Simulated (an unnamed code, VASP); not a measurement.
# RbScS2 in two plane-wave programs

One calculation is typed for both programs; each brings its own data sets and cutoff. How far apart do they land? The cell is taken from a series of runs on this material, whose earlier steps may have relaxed, scaled, displaced or heated it; both programs get it as it stands.

Calculated with the unnamed code; plane waves, with VASP 6.6.1 beside it; single point at PBE.

## 1. The starting structure

It takes space group R-3m (No. 166, trigonal). The conventional cell has a = 3.804 Å, b = 3.804 Å, c = 22.504 Å, α = 90.00°, β = 90.00°, γ = 120.00°. Nearest to Rb lie 6 S at 3.23 Å. Nearest to Sc lie 6 S at 2.60 Å. Nearest to S lie 3 Sc at 2.60 Å and 3 Rb at 3.23 Å. Farther neighbours and most contacts between anions are not listed.

## 2. The unnamed code: single point, PBE

The unnamed code runs on its default PAW (the set named soft_2) files.

A single point gives forces, pressure and levels at one fixed geometry, so differences don't come from the geometry; what else differs is listed under the comparison.

File input.yaml:

```yaml
crystal:
  lattice:
    - [1.9020975993, 1.098176561, 7.501313909]
    - [-1.9020975993, 1.098176561, 7.501313909]
    - [0.0, -2.196353122, 7.501313909]
  atoms:
    - { symbol: Rb, position: [0.0, 0.0, 0.0] }
    - { symbol: Sc, position: [0.5, 0.5, 0.5] }
    - { symbol: S, position: [0.77189, 0.77189, 0.77189] }
    - { symbol: S, position: [0.22811, 0.22811, 0.22811] }
kpoints:
  mp_grid: { grid: [7, 7, 7] }
scf:
  occupations: { method: fixed }
hamiltonian:
  xc: pbe
  pseudopotentials: { kind: paw }
output:
  optics:
    e_range: [0, 14]
    de: 0.05
    sigma: 0.1
    nscf_kmesh: { grid: [8, 8, 8] }
    bands: { spectra_wanted_up_to: 14 }
```

Run with:

```bash
$ dft run input.yaml --threads 4 --pin off --max-ram 8192MiB --backend cpu --events-out ev --progress --plain --runs-dir out
```

Numbers of over 12 decimals in the logs are rounded to 6 here.

The log of the run:

```text
basis.fft_grid_basis auto: the FFT boxes are laid along the combinations [[1, 0, -1], [0, 1, -1], [0, 0, 1]] of the cell's own vectors, 3.804, 3.804 and 7.816 Å long. The dense box has 27×27×54 points. Along the cell's own vectors, as sized, it would have 54×54×54, 4.00 times as many. Of the 12 symmetry operations that the crystal satisfies within crystal.symmetry.tolerance (time reversal apart; of a slab, those that [...]
Engine: dft, x86_64-unknown-linux-gnu
Pseudopotentials: kind: paw
Pseudopotential: Rb, paw, valence charge 9, recommended cutoff 420 eV (normal), Rb.paw
Pseudopotential: Sc, paw, valence charge 11, recommended cutoff 420 eV (normal), Sc.paw
Pseudopotential: S, paw, valence charge 6, recommended cutoff 420 eV (normal), S.paw
Functional definition: PBE
  parameter kappa = 0.804
  parameter beta = 0.066725
  exchange = pbe_x(kappa = kappa, mu = beta*pi^2/3)
  correlation = pbe_c(beta = beta)
Crystal: 4 atoms, lattice volume = 94.014 Å³
Basis set: ecut = 420 eV, 1819 PW (Γ), FFT grids on a1−a3, a2−a3, a3
Bands: 20, of which v1, the nominal top of the filled ones, is band 16 counted from 1 (15 counted from 0)
Symmetry: 12 space group operations
Space group: R-3m (ITA 166), of the structure as read, at distance tolerance 4.5e-5 Å
k-points: 44 of 343
Non-local potential: Rb, projectors of the file, l = 0: 3, l = 1: 2, l = 2: 2
Non-local potential: Sc, projectors of the file, l = 0: 3, l = 1: 2, l = 2: 3, l = 3: 1
Non-local potential: S, projectors of the file, l = 0: 2, l = 1: 2, l = 2: 2
PAW form: soft (Blöchl's): semilocal exchange-correlation on the pseudo side does not see the compensation charge
PAW one-centre angular grid: Rb, 110 points (default); XC on 64 Gauss nodes
PAW one-centre angular grid: Sc, 590 points (default); XC on 64 Gauss nodes
PAW one-centre angular grid: S, 110 points (default); XC on 64 Gauss nodes
Initial density: superposition of atomic densities (neutral atoms: chi_scale 0, normalization atom), corrected by the library's trained network
Initial wavefunctions: pseudopotential atomic-orbital guess
Functional: x = pbe(κ = 0.804, μ = 0.219515), c = pbe(β = 0.066725)
SCF iter   1: F=—  HF=-7214.159644 eV  |F-HF|=—  |Δ(HF+E_count)|=         —  Δρ=7.78e-4  dr2=9.53e-4  ethr=1.77e-3  ⟨swp⟩=4.9  Hψ=4014  notcnv=0  defer=61
preconditioner: auto → Resta (q_TF=auto, 2.280 Å⁻¹)  ε∞=4.8  [insulator: Δε(μ)=1.736 eV  Ē_g=9.175 eV  n_scr=22 (ndim 8)  ℏωp=18.0 eV  f_vac=0.013  ε∞_Penn≈4.8]
SCF iter   2: F=—  HF=-7214.159250 eV  |F-HF|=—  |Δ(HF+E_count)|=   3.94e-4  Δρ=2.80e-4  dr2=4.75e-5  ethr=2.98e-6  ⟨swp⟩=2.5  Hψ=1909  notcnv=0  defer=88
SCF iter   3: F=—  HF=-7214.159311 eV  |F-HF|=—  |Δ(HF+E_count)|=   6.07e-5  Δρ=1.54e-4  dr2=1.37e-5  ethr=1.48e-7  ⟨swp⟩=2.2  Hψ=1266  notcnv=0  defer=88
SCF iter   4: F=—  HF=-7214.159348 eV  |F-HF|=—  |Δ(HF+E_count)|=   3.73e-5  Δρ=6.40e-5  dr2=2.74e-6  ethr=4.27e-8  ⟨swp⟩=2.0  Hψ=1167  notcnv=0  defer=27
SCF iter   5: F=—  HF=-7214.159353 eV  |F-HF|=—  |Δ(HF+E_count)|=   5.02e-6  Δρ=1.25e-5  dr2=1.29e-7  ethr=8.56e-9  ⟨swp⟩=2.2  Hψ=1412  notcnv=0
SCF iter   6: F=—  HF=-7214.159354 eV  |F-HF|=—  |Δ(HF+E_count)|=   3.27e-7  Δρ=1.53e-6  dr2=3.85e-9  ethr=4.04e-10  ⟨swp⟩=2.0  Hψ=1364  notcnv=0
SCF iter   7: F=—  HF=-7214.159354 eV  |F-HF|=—  |Δ(HF+E_count)|=   5.61e-9  Δρ=3.58e-7  dr2=2.27e-10  ethr=1.20e-11  ⟨swp⟩=2.0  Hψ=1396  notcnv=0
SCF iter   8: F=-7214.159354 eV  HF=-7214.159354 eV  |F-HF|=4.55e-12  |Δ(HF+E_count)|=  2.23e-10  Δρ=7.05e-8  dr2=5.58e-12  ethr=1.00e-12  ⟨swp⟩=4.3  Hψ=4277  notcnv=0
SCF 1 converged in 8 iterations: F = -7214.159354 eV  dr2 = 5.58e-12
  greatest PAW one-centre occupation: 0.998 electrons in one spin orbital (limit 2), on the Sc atom at site 1 (counted from 0), in its partial waves of l = 0
NSCF: frozen V_eff on 65 k-points
NSCF: frozen V_eff on 1 k-points
[...]
output.optics: what the bands over the 46 summed would add to eps1, eps2 and the energy-loss function is held between a lower and an upper bound (7 Lanczos steps). eps1, eps2 and their loss function (loss_summed_bands) are given on every row as the summed bands alone make them. Along an axis, on a row where the two bounds hold the loss function to about 1 % of the greater of itself and 0.5 % of |1/eps|, its cell (loss_completed) is given, with the completed eps1 and eps2 that it is formed of (a cell that is left empty reads nan in the table and null in the record). The two bounds hold it so along every axis on all 281 rows up to 14.000 eV. [rest of the remark cut]
SCF converged after 8 iterations
Free energy (F): -7214.159354 eV
Harris-Foulkes:  -7214.159354 eV  (|F-HF|=4.55e-12)
Internal energy: -7214.159354 eV  (E = F + TS)
E sigma→0 (E₀):  -7214.159354 eV
Fermi energy:    6.692462 eV
--- Per-component energies (eV) ---
  E_band       = -231.116780
  E_kinetic    = 672.278460
  E_local      = -1761.072601  (includes V_loc(G=0)·N_el)
  E_nonlocal   = 309.770615
  E_hartree    = 577.784362
  E_xc         = -433.313773
  E_vxc        = -446.461738  (∫ρ·V_xc dr)
  E_paw        = -4773.069191  (= ΣΔE_a)
  E_vpaw       = -161.200272  (= ΣTr[D̂ρ^β])
  E_aug_tail   = 0.000012  (compensation charges beyond the density's cutoff)
  E_ewald      = -1806.537238
  E_smearing   = -0.000000  (= −TS)
  E_closure    = -0.000000  (closes the sum)
  Σ components = -7214.159354   (vs F -7214.159354, Δ=0.00e0)
--- Band table (eV; the first three rows and the last of 44) ---
  k-point 0: bands = [... 12 lower, 4.8947, 6.3447, 6.6925, 6.6925, 9.1910, 9.1910, 9.2808, 10.3728]
  k-point 1: bands = [... 12 lower, 4.9469, 5.7647, 6.3476, 6.3796, 9.1472, 9.5304, 9.6211, 10.6822]
  k-point 2: bands = [... 12 lower, 4.6654, 5.0576, 5.8745, 6.0453, 8.9239, 9.9685, 10.1344, 10.6738]
  k-point 43: bands = [... 12 lower, 4.9665, 5.8640, 5.9846, 6.3400, 9.0940, 9.5280, 9.9402, 10.5696]
```

Elapsed: 69 s, on 4 threads of Intel Xeon at 2.50GHz (Skylake/Cascade Lake), shared host; peak memory 1.3 GiB.

## 3. VASP: single point, PBE

The same cell, functional and mesh now go to VASP, with its own data sets and cutoff.

Lines of VASP's logs that name or quote its potential files are left out.

File INCAR:

```
SYSTEM = RbScS2
PREC = Accurate
ENCUT = 400
EDIFF = 1E-06
NELM = 100
ISMEAR = 0
SIGMA = 0.01
LREAL = .FALSE.
ALGO = Normal
GGA = PE
NBANDS = 22
LASPH = .TRUE.
LORBIT = 11
LWAVE = .FALSE.
LCHARG = .FALSE.
KPAR = 2
ISIF = 2
```

File POSCAR:

```
RbScS2
1.0
    1.9020975993      1.0981765610      7.5013139090
   -1.9020975993      1.0981765610      7.5013139090
    0.0000000000     -2.1963531220      7.5013139090
Rb Sc S
1 1 2
Direct
    0.0000000000      0.0000000000      0.0000000000
    0.5000000000      0.5000000000      0.5000000000
    0.7718900000      0.7718900000      0.7718900000
    0.2281100000      0.2281100000      0.2281100000
```

File KPOINTS:

```
Automatic mesh
0
Gamma
7 7 7
0 0 0
```

Potentials, in the order of the species: Rb_sv, Sc_sv and S (PBE family, release 64).

Run with:

```bash
$ mpirun -np 2 vasp_std
```

The log of the run:

```text
[banner, memory and clock lines left out]
running    2 mpi-ranks, on    1 nodes
 distrk:  each k-point on    1 cores,    2 groups
 distr:  one band on    1 cores,    1 groups

 POSCAR found type information on POSCAR RbScS
 POSCAR found :  3 types and       4 ions
 LDA part: xc-table for (Slater+PW92), standard interpolation
 POSCAR, INCAR and KPOINTS ok, starting setup
 FFT: planning ... GRIDC
 FFT: planning ... GRID_SOFT
 FFT: planning ... GRID
 WAVECAR not read
 entering main loop
       N       E                     dE             d eps       ncg     rms          rms(c)
DAV:   1     0.301738024431E+03    0.30174E+03   -0.12842E+04  1960   0.113E+03
DAV:   2     0.945351888171E+00   -0.30079E+03   -0.28919E+03  2316   0.360E+02
DAV:   3    -0.242512989123E+02   -0.25197E+02   -0.24339E+02  2874   0.104E+02
DAV:   4    -0.253258463193E+02   -0.10745E+01   -0.10722E+01  3304   0.215E+01
DAV:   5    -0.253476133172E+02   -0.21767E-01   -0.21756E-01  2508   0.268E+00    0.105E+01
DAV:   6    -0.223300628837E+02    0.30176E+01   -0.77298E+00  2826   0.240E+01    0.615E+00
DAV:   7    -0.222663151603E+02    0.63748E-01   -0.62272E-01  2692   0.461E+00    0.381E+00
DAV:   8    -0.222494748181E+02    0.16840E-01   -0.15415E-01  2610   0.242E+00    0.560E-01
DAV:   9    -0.222509281440E+02   -0.14533E-02   -0.43875E-02  2932   0.153E+00    0.430E-01
DAV:  10    -0.222509397301E+02   -0.11586E-04   -0.46884E-03  3012   0.744E-01    0.224E-01
DAV:  11    -0.222511258204E+02   -0.18609E-03   -0.21819E-03  2800   0.456E-01    0.116E-01
DAV:  12    -0.222511059080E+02    0.19912E-04   -0.27242E-04  2756   0.163E-01    0.872E-02
DAV:  13    -0.222511362741E+02   -0.30366E-04   -0.88307E-05  2638   0.716E-02    0.211E-02
DAV:  14    -0.222511333809E+02    0.28932E-05   -0.33659E-05  2868   0.600E-02    0.542E-03
DAV:  15    -0.222511339955E+02   -0.61457E-06   -0.22838E-06  2260   0.107E-02
   1 F= -.22251134E+02 E0= -.22251134E+02  d E =-.362801-139
```

Parts of OUTCAR (step 3):

```text
ion  position               nearest neighbor table
   1  0.000  0.000  0.000-   3 3.23   3 3.23   4 3.23   4 3.23   3 3.23   4 3.23   2 4.35   2 4.35
                             2 4.35   2 4.35   2 4.35   2 4.35
   2  0.500  0.500  0.500-   4 2.60   4 2.60   3 2.60   3 2.60   4 2.60   3 2.60   1 4.35   1 4.35
                             1 4.35   1 4.35   1 4.35   1 4.35
   3  0.772  0.772  0.772-   2 2.60   2 2.60   2 2.60   1 3.23   1 3.23   1 3.23
   4  0.228  0.228  0.228-   2 2.60   2 2.60   2 2.60   1 3.23   1 3.23   1 3.23

  LATTYP: Found a trigonal (rhomboedric) cell.
 ALAT       =     7.8162444561
 COS(alpha) =     0.8815597479

 Subroutine GETGRP returns: Found 12 space group operations
 (whereof 12 operations were pure point group operations)

The static configuration has the point symmetry D_3d.

 Found     44 irreducible k-points:

   k-points           NKPTS =     44   k-points in BZ     NKDIM =     44   number of bands    NBANDS=     22

   dimension x,y,z NGX =    54 NGY =   54 NGZ =   54
   dimension x,y,z NGXF=   108 NGYF=  108 NGZF=  108

   ENCUT  =  400.0 eV  29.40 Ry    5.42 a.u.  12.75 12.75 12.75*2*pi/ulx,y,z

   NELECT =      32.0000    total number of electrons

 k-points in reciprocal lattice and weights: Automatic mesh
   0.00000000  0.00000000  0.00000000       0.003
   0.14285714 -0.00000000 -0.00000000       0.017
   0.28571429 -0.00000000  0.00000000       0.017
   0.42857143  0.00000000  0.00000000       0.017
   0.14285714  0.14285714 -0.00000000       0.017
   0.28571429  0.14285714 -0.00000000       0.035
   0.42857143  0.14285714  0.00000000       0.035
  -0.42857143  0.14285714  0.00000000       0.035
  -0.28571429  0.14285714 -0.00000000       0.035
[...]
0.42857143  0.42857143  0.42857143       0.006
  -0.42857143  0.42857143  0.42857143       0.017

 average (electrostatic) potential at core
       1 -35.6505       2 -47.7121       3 -87.0886       4 -87.0886

 E-fermi :   3.0270

 k-point     1 :       0.0000    0.0000    0.0000
  band No.  band energies     occupation
    ...
     12       1.0461      2.00000
     13       1.0461      2.00000
     14       2.5030      2.00000
     15       2.8507      2.00000
     16       2.8507      2.00000
     17       5.3431      0.00000
     18       5.3431      0.00000
     19       5.4294      0.00000
     20       6.5166      0.00000
     21       7.2859      0.00000
    ...

 k-point     2 :       0.1429   -0.0000   -0.0000
  band No.  band energies     occupation
    ...
     12       0.7429      2.00000
     13       1.0986      2.00000
     14       1.9198      2.00000
     15       2.5041      2.00000
     16       2.5360      2.00000
     17       5.2992      0.00000
     18       5.6837      0.00000
     19       5.7717      0.00000
     20       6.8318      0.00000
     21       7.1939      0.00000
    ...

 k-point     3 :       0.2857   -0.0000    0.0000
  band No.  band energies     occupation
    ...
     12       0.2445      2.00000
     13       0.8174      2.00000
     14       1.2099      2.00000
     15       2.0292      2.00000
     16       2.1989      2.00000
     17       5.0759      0.00000
     18       6.1219      0.00000
     19       6.2869      0.00000
     20       6.8267      0.00000
     21       7.4146      0.00000
    ...

  Total        1.6875732      1.6875732      1.5908221      0.0000000     -0.0000000      0.0000000
  in kB       28.7593883     28.7593883     27.1105699      0.0000000     -0.0000000      0.0000000
  external PRESSURE =      28.2097822 kB  Pullay stress =       0.0000000 kB

  energy-cutoff  :      400.00
  volume of cell :       94.01
      direct lattice vectors                 reciprocal lattice vectors
     1.902097599  1.098176561  7.501313909     0.262867689  0.151766731  0.044436660
    -1.902097599  1.098176561  7.501313909    -0.262867689  0.151766731  0.044436660
     0.000000000 -2.196353122  7.501313909     0.000000000 -0.303533462  0.044436660

 POSITION                                       TOTAL-FORCE (eV/Angst)
 -----------------------------------------------------------------------------------
      0.00000      0.00000      0.00000         0.000000      0.000000      0.000000
      0.00000      0.00000     11.25197        -0.000000     -0.000000     -0.000000
      0.00000      0.00000     17.37057         0.000000     -0.000000     -0.144501
      0.00000      0.00000      5.13337         0.000000      0.000000      0.144501
 -----------------------------------------------------------------------------------
    total drift:                               -0.000000     -0.000000      0.000000

  FREE ENERGIE OF THE ION-ELECTRON SYSTEM (eV)
  ---------------------------------------------------
  free  energy   TOTEN  =       -22.2511339955 eV

  energy  without entropy=      -22.2511339955  energy(sigma->0) =      -22.25113400

 total charge
# of ion       s       p       d       tot
------------------------------------------
    1        1.947   5.350   0.044   7.341
    2        2.187   6.172   0.959   9.318
    3        1.323   2.467   0.000   3.790
    4        1.323   2.467   0.000   3.790
--------------------------------------------------
tot          6.780  16.457   1.003  24.240

[... 3 further parts left out ...]
```

The run ends at a pressure of 2.82 GPa, with forces up to 0.14 eV/Å.

## 4. Comparison

Known differences besides the potentials themselves: fixed occupations in the unnamed code, narrow Gaussian smearing in VASP; the cutoff is 420 eV in the unnamed code and 400 eV in VASP. Total energies have different zeros and are not compared.

The two programs side by side:

```tsv
quantity	unnamed code	VASP	difference
gap on the k mesh (eV)	1.753	1.744	+0.009
```

A gap on the mesh is an upper bound, since the band edges may lie between its points.

## 5. Outcome

| Property | Result |
| --- | --- |
| difference in gap on the k mesh (single point, PBE) | 0.0090 eV |

**Reading.** The difference in gap on the k mesh is 0.0090 eV (single point, PBE), within the 0.08 eV picked in this series as the mark of a large difference. Such differences can come from data sets, numerical settings and the points named under the comparisons, not from the functional's error against experiment.

[Lines on the potential files, build, host, timing and source positions are cut from VASP's logs without a mark.]

[Logs are printed without paths, hosts, clocks, repeated set-up lines and the standing remarks that a program may print on its own settings, such as how far it seeks lower states.]

[Hosts, paths, dates, database ids (printed as entryN), source tags and the programs' standing remarks are cut or masked in the printed files.]
